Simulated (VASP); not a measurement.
# VClO (Pmmn) in VASP: single point with PBEsol

Aim: the single point of VClO with PBEsol.

Program: VASP 6.6.1. These are calculated values, not measurements. Logs are shortened: lines on timing, memory, paths and dates and some standing lists are left out, and cuts for length are marked.

### Step 1. The cell of the first run

It takes space group Pmmn (No. 59, orthorhombic). Conventional cell: a = 3.295 Å, b = 3.754 Å, c = 7.977 Å, α = 90.00°, β = 90.00°, γ = 90.00°. V (site symmetry mm2) has 4 O at 1.94 to 2.08 Å and 2 Cl at 2.34 Å within 2.6 Å. Within 3.1 Å of Cl (site symmetry mm2) lie 2 V at 2.34 Å and 1 O at 2.93 Å. O (site symmetry mm2) has 4 V at 1.94 to 2.08 Å and 4 O at 2.62 Å within 2.7 Å.

### Step 2. Single point, PBEsol, collinear spin, ferromagnetic start

Contents of INCAR:

```
  PREC = Accurate
  ENCUT = 600
  EDIFF = 1E-6
  ISMEAR = 1
  SIGMA = 0.1
  LREAL = False
  LASPH = True
  NELM = 200
  ALGO = Normal
  ISIF = 2
  LWAVE = False
  LCHARG = False
  ISPIN = 2
  MAGMOM = 1 1 0 0 0 0
  LORBIT = 11
  LMAXMIX = 4
  GGA = PS
  NBANDS = 39
  GGA_COMPAT = False
```

Contents of KPOINTS:

```
Automatic mesh
0
Gamma
  5 4 2
```

Contents of POSCAR:

```
VClO
1.0
    3.2945758275      0.0000000000      0.0000000000
    0.0000000000      3.7542390154      0.0000000000
    0.0000000000      0.0000000000      7.9773894930
V Cl O
2 2 2
Direct
    0.0000000000      0.5000000000      0.1093829394
    0.5000000000      0.0000000000      0.8906170606
    0.5000000000      0.5000000000      0.3172543439
    0.0000000000      0.0000000000      0.6827456561
    0.5000000000      0.5000000000      0.9503639210
    0.0000000000      0.0000000000      0.0496360790
```

Potentials or basis: VASP PAW PBE potentials, release 64 (V_sv, Cl, O).

On the command line:

```sh
> cat potpaw_PBE.64/V_sv/POTCAR potpaw_PBE.64/Cl/POTCAR potpaw_PBE.64/O/POTCAR > POTCAR
> mpirun -np 1 vasp_std > vasp.out
```

OUTCAR:

```text
PREC = Accurate
   ENCUT = 600
   EDIFF = 1E-6
   ISMEAR = 1
   LREAL = False
   LASPH = True
   NELM = 200
   ISIF = 2
   ISPIN = 2
   LORBIT = 11
   GGA = PS

 ion  position               nearest neighbor table
   1  0.000  0.500  0.109-   6 1.94   6 1.94   5 2.08   5 2.08   3 2.34   3 2.34
   2  0.500  0.000  0.891-   5 1.94   5 1.94   6 2.08   6 2.08   4 2.34   4 2.34
   3  0.500  0.500  0.317-   1 2.34   1 2.34
   4  0.000  0.000  0.683-   2 2.34   2 2.34
   5  0.500  0.500  0.950-   2 1.94   2 1.94   1 2.08   1 2.08
   6  0.000  0.000  0.050-   1 1.94   1 1.94   2 2.08   2 2.08

  LATTYP: Found a simple orthorhombic cell.
 ALAT       =     3.2945758275
 B/A-ratio  =     1.1395212045
 C/A-ratio  =     2.4213707350

  Lattice vectors:

 A1 = (   3.2945758275,   0.0000000000,   0.0000000000)
 A2 = (   0.0000000000,   3.7542390154,   0.0000000000)
 A3 = (   0.0000000000,   0.0000000000,   7.9773894930)

Analysis of symmetry for initial positions (statically):
=====================================================================
 Subroutine PRICEL returns:
 Original cell was already a primitive cell.

 Routine SETGRP: Setting up the symmetry group for a
 simple orthorhombic supercell.

 Subroutine GETGRP returns: Found  8 space group operations
 (whereof  4 operations were pure point group operations)
 out of a pool of  8 trial point group operations.

The static configuration has the point symmetry C_2v.
 The point group associated with its full space group is D_2h.

Analysis of symmetry for dynamics (positions and initial velocities):
=====================================================================
 Subroutine PRICEL returns:
 Original cell was already a primitive cell.

 Routine SETGRP: Setting up the symmetry group for a
 simple orthorhombic supercell.

 Subroutine GETGRP returns: Found  8 space group operations
 (whereof  4 operations were pure point group operations)
 out of a pool of  8 trial point group operations.

The dynamic configuration has the point symmetry C_2v.
 The point group associated with its full space group is D_2h.

Analysis of structural, dynamic, and magnetic symmetry:
=====================================================================
 Subroutine PRICEL returns:
 Original cell was already a primitive cell.

 Routine SETGRP: Setting up the symmetry group for a
 simple orthorhombic supercell.

 Subroutine GETGRP returns: Found  8 space group operations
 (whereof  4 operations were pure point group operations)
 out of a pool of  8 trial point group operations.
[... 137 lines left out ...]
  volume of cell :       98.67
 maximum number of plane-waves:      3322
 NGX is ok and might be reduce to    28
   NGX = 13   NGY = 15   NGZ = 31

 number of electron      52.0000001 magnetization       4.0001230

 Free energy of the ion-electron system (eV)
  ---------------------------------------------------
  ext. energy  EPLUGINS =         0.00000000
  ---------------------------------------------------
  free energy    TOTEN  =       -44.52257117 eV

  energy without entropy =      -44.52201230  energy(sigma->0) =      -44.52238488

 E-fermi :   4.5707     XC(G=0):  -9.8864

 val. band max:        4.5657172393   @ k =   0.0000   0.2500   0.5000
 cond. band min:       4.6471580331   @ k =   0.0000   0.2500   0.0000
 fundamental gap:      0.0814407938
 Fermi energy:         4.5706801703

 spin component 1

 k-point     1 :       0.0000    0.0000    0.0000
  band No.  band energies     occupation
      1     -60.8773      1.00000
      2     -60.8470      1.00000
      3     -35.0038      1.00000
      4     -34.8993      1.00000
      5     -34.8603      1.00000
      6     -34.7885      1.00000
[... 727 lines left out ...]
     37      12.0472      0.00000
     38      12.0472      0.00000
 Fermi energy:         4.5706801703

 spin component 2

 k-point     1 :       0.0000    0.0000    0.0000
  band No.  band energies     occupation
      1     -59.0032      1.00000
      2     -58.9706      1.00000
      3     -33.3413      1.00000
      4     -33.2290      1.00000
      5     -32.9223      1.00000
      6     -32.8587      1.00000
[... 727 lines left out ...]
     37      12.3798      0.00000
     38      12.3798      0.00000
 [bands above 38 left out]

------------------------ aborting loop because EDIFF is reached ----------------------------------------

  FORCE on cell =-STRESS in cart. coord.  units (eV):
  Direction    XX          YY          ZZ          XY          YZ          ZX
  --------------------------------------------------------------------------------------
  -------------------------------------------------------------------------------------
  Total        0.2234577      0.3574250      0.2065284      0.0000000      0.0000000      0.0000000
  in kB        3.6284707      5.8038107      3.3535754      0.0000000      0.0000000      0.0000000
  external PRESSURE =       4.2619523 kB  Pullay stress =       0.0000000 kB

 VOLUME and BASIS-vectors are now :
 -----------------------------------------------------------------------------
  energy-cutoff  :      600.00
  volume of cell :       98.67
      direct lattice vectors                 reciprocal lattice vectors
     3.294575828  0.000000000  0.000000000     0.303529211  0.000000000  0.000000000
     0.000000000  3.754239015  0.000000000     0.000000000  0.266365566  0.000000000
     0.000000000  0.000000000  7.977389493     0.000000000  0.000000000  0.125354291

 POSITION                                       TOTAL-FORCE (eV/Angst)
 -----------------------------------------------------------------------------------
      0.00000      1.87712      0.87259         0.000000      0.000000      0.058307
      1.64729      0.00000      7.10480         0.000000      0.000000     -0.058307
      1.64729      1.87712      2.53086         0.000000      0.000000      0.012484
      0.00000      0.00000      5.44653         0.000000      0.000000     -0.012484
      1.64729      1.87712      7.58142         0.000000      0.000000     -0.011208
      0.00000      0.00000      0.39597         0.000000      0.000000      0.011208
 -----------------------------------------------------------------------------------
    total drift:                                0.000000     -0.000000      0.000000

  FREE ENERGIE OF THE ION-ELECTRON SYSTEM (eV)
  ---------------------------------------------------
  free  energy   TOTEN  =       -44.5225711734 eV

  energy  without entropy=      -44.5220123019  energy(sigma->0) =      -44.52238488

 total charge

# of ion       s       p       d       tot
------------------------------------------
    1        2.229   6.232   3.026  11.488
    2        2.229   6.232   3.026  11.488
    3        1.592   3.516   0.000   5.108
    4        1.592   3.516   0.000   5.108
    5        1.554   3.491   0.000   5.044
    6        1.554   3.491   0.000   5.044
--------------------------------------------------
tot         10.750  26.478   6.052  43.280

 magnetization (x)

# of ion       s       p       d       tot
------------------------------------------
    1        0.019   0.016   1.828   1.864
    2        0.019   0.016   1.828   1.864
    3       -0.000  -0.018   0.000  -0.019
    4       -0.000  -0.018   0.000  -0.019
    5       -0.002  -0.024   0.000  -0.026
    6       -0.002  -0.024   0.000  -0.026
--------------------------------------------------
tot          0.034  -0.053   3.657   3.638
```

Wall time 4.1 min (1 thread of Intel Xeon 8481C, shared host); peak memory 0.32 GiB.

What came out:

* Free energy: -44.5226 eV
* Pressure: 0.4 GPa
* Largest force: 0.058 eV/Å
* Band gap on the k mesh: zero (filled and empty bands overlap)
* Net moment: 4.00 μB per cell
* Site moments: V +1.86; Cl -0.02; O -0.03 μB
* Valence electrons inside the program's atomic spheres: V 11.49; Cl 5.11; O 5.04

Forces in eV/Å, atoms in the order of the input:
```
V    0.000  0.000  0.058
V    0.000  0.000 -0.058
Cl   0.000  0.000  0.012
Cl   0.000  0.000 -0.012
O    0.000  0.000 -0.011
O    0.000  0.000  0.011
```

Caveat: the k points lie up to 0.42 Å⁻¹ apart; the PAW data sets were made with another functional, which shifts forces and pressure a little; this functional lacks dispersion, which binds layers or chains, so the pressure and a relaxed spacing across them are unreliable; semilocal functionals often make such compounds metallic where correlation or magnetic order opens a gap, which also shifts bond lengths. With open d or f shells a metallic result of PBEsol can be an artefact of self-interaction; +U or a hybrid may open a gap.

The gap in the log of VASP goes by the Fermi energy; the results here count the filled bands.